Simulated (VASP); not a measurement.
# CoRh2O4: electronic free energy of the static lattice less the lowest against volume, fitted and tested on a withheld row

System: CoRh2O4, 2 Co, 4 Rh and 8 O in the cell, space group Fd-3m. From the study “CoRh2O4: structure and properties in VASP”.

Method: r2SCAN, spin-polarised from a ferromagnetic start; plane waves and PAW (Co, Rh_pv, O) (VASP 6.6.1). Settings shared by all rows: PAW datasets (Co, Rh_pv, O), PAW release PBE 64, 6×6×6 k-mesh, ENCUT 520 eV, ISMEAR 0, SIGMA 0.05 eV, starting moments on Co, O and Rh, summing to 5.816 μB. The run is spin-polarised, with a total moment of 6.00 μB a cell. Semilocal functionals usually underestimate gaps. Spin-orbit coupling is left out; it would split some degenerate bands. Only the typed magnetic starts were tried, so the magnetic ground state may differ and with it the other results. Only ferromagnetic starts were used, while the crystal orders antiferromagnetically, so what depends on the order belongs to another state. No search among competing phases was made, and a listed structure need not be the one stable at ambient conditions. All values are for a static lattice at zero temperature.

Each row is one run; the cell is scaled evenly and the fractional positions agree within 0.0002.

Computed values, one withheld:

```csv
volume (Å³/atom),electronic free energy of the static lattice less the lowest (meV/atom)
10.333,32.50
10.553,14.14
10.773,3.59
10.992,0.00
11.212,?
11.432,10.81
11.652,23.94
```

**Question.** Choose a law, fit it, and give the withheld electronic free energy of the static lattice less the lowest (volume = 11.212 Å³/atom).

**Law.** Energy against volume follows the Birch–Murnaghan form, which is a polynomial in the Eulerian strain: third order, a cubic in t = (V/10.992)^(−2/3) − 1. In symbols, E = c0 + c1 t + c2 t² + c3 t³, with electronic free energy of the static lattice less the lowest in meV/atom.

**Fit.** Least squares on 6 rows gives c0 = 0.0089811, c1 = 28.3331, c2 = 17431.3 and c3 = 5872.79.

```csv
volume (Å³/atom),t,computed,fit,computed − fit
10.333,0.042078,32.50,32.502,-0.002
10.553,0.027544,14.14,14.137,0.003
10.773,0.013507,3.59,3.586,0.004
10.992,0,0.00,0.009,-0.009
11.432,-0.025826,10.81,10.803,0.007
11.652,-0.038128,23.94,23.943,-0.003
```

The slope vanishes at t = -8.13e-4, so the minimum lies at V = 10.992 × (1 + t)^(−3/2) = 11.01 Å³/atom. There B = V d²E/dV² = (4/9)(1 + t)² (d²E/dt²) / V = 225 GPa.

**Prediction.** At volume = 11.212 Å³/atom, t = -0.013124, so the law predicts 2.626 meV/atom. The computed value is 2.62 meV/atom, within one unit of its last digit of the prediction. The row lies between fitted rows, so this is an interpolation. The miss is of the size of the rounding of the printed values.

Measured cost of this study's runs, whether or not they are used above (VASP, SCF, r2SCAN, spin-polarised, CoRh2O4, 14 atoms, k-mesh 6×6×6, cutoff 520 eV): 7 runs, 4.2 to 5.7 min each, on 8 MPI ranks of Intel Xeon 6975P-C (Granite Rapids), shared host.

[Lines on the potential files, build, host, timing and source positions are cut from VASP's logs without a mark.]

[Logs are printed without paths, hosts, clocks, repeated set-up lines and the standing remarks that a program may print on its own settings, such as how far it seeks lower states.]

[Hosts, paths, dates, database ids (printed as entryN), source tags and the programs' standing remarks are cut or masked in the printed files.]

[A measured line is paired with the nearest computed mode of its activity, which favours agreement.]

[In band tables of VASP the shares of atoms and orbitals are scaled to a sum of 1 inside the atoms' spheres.]
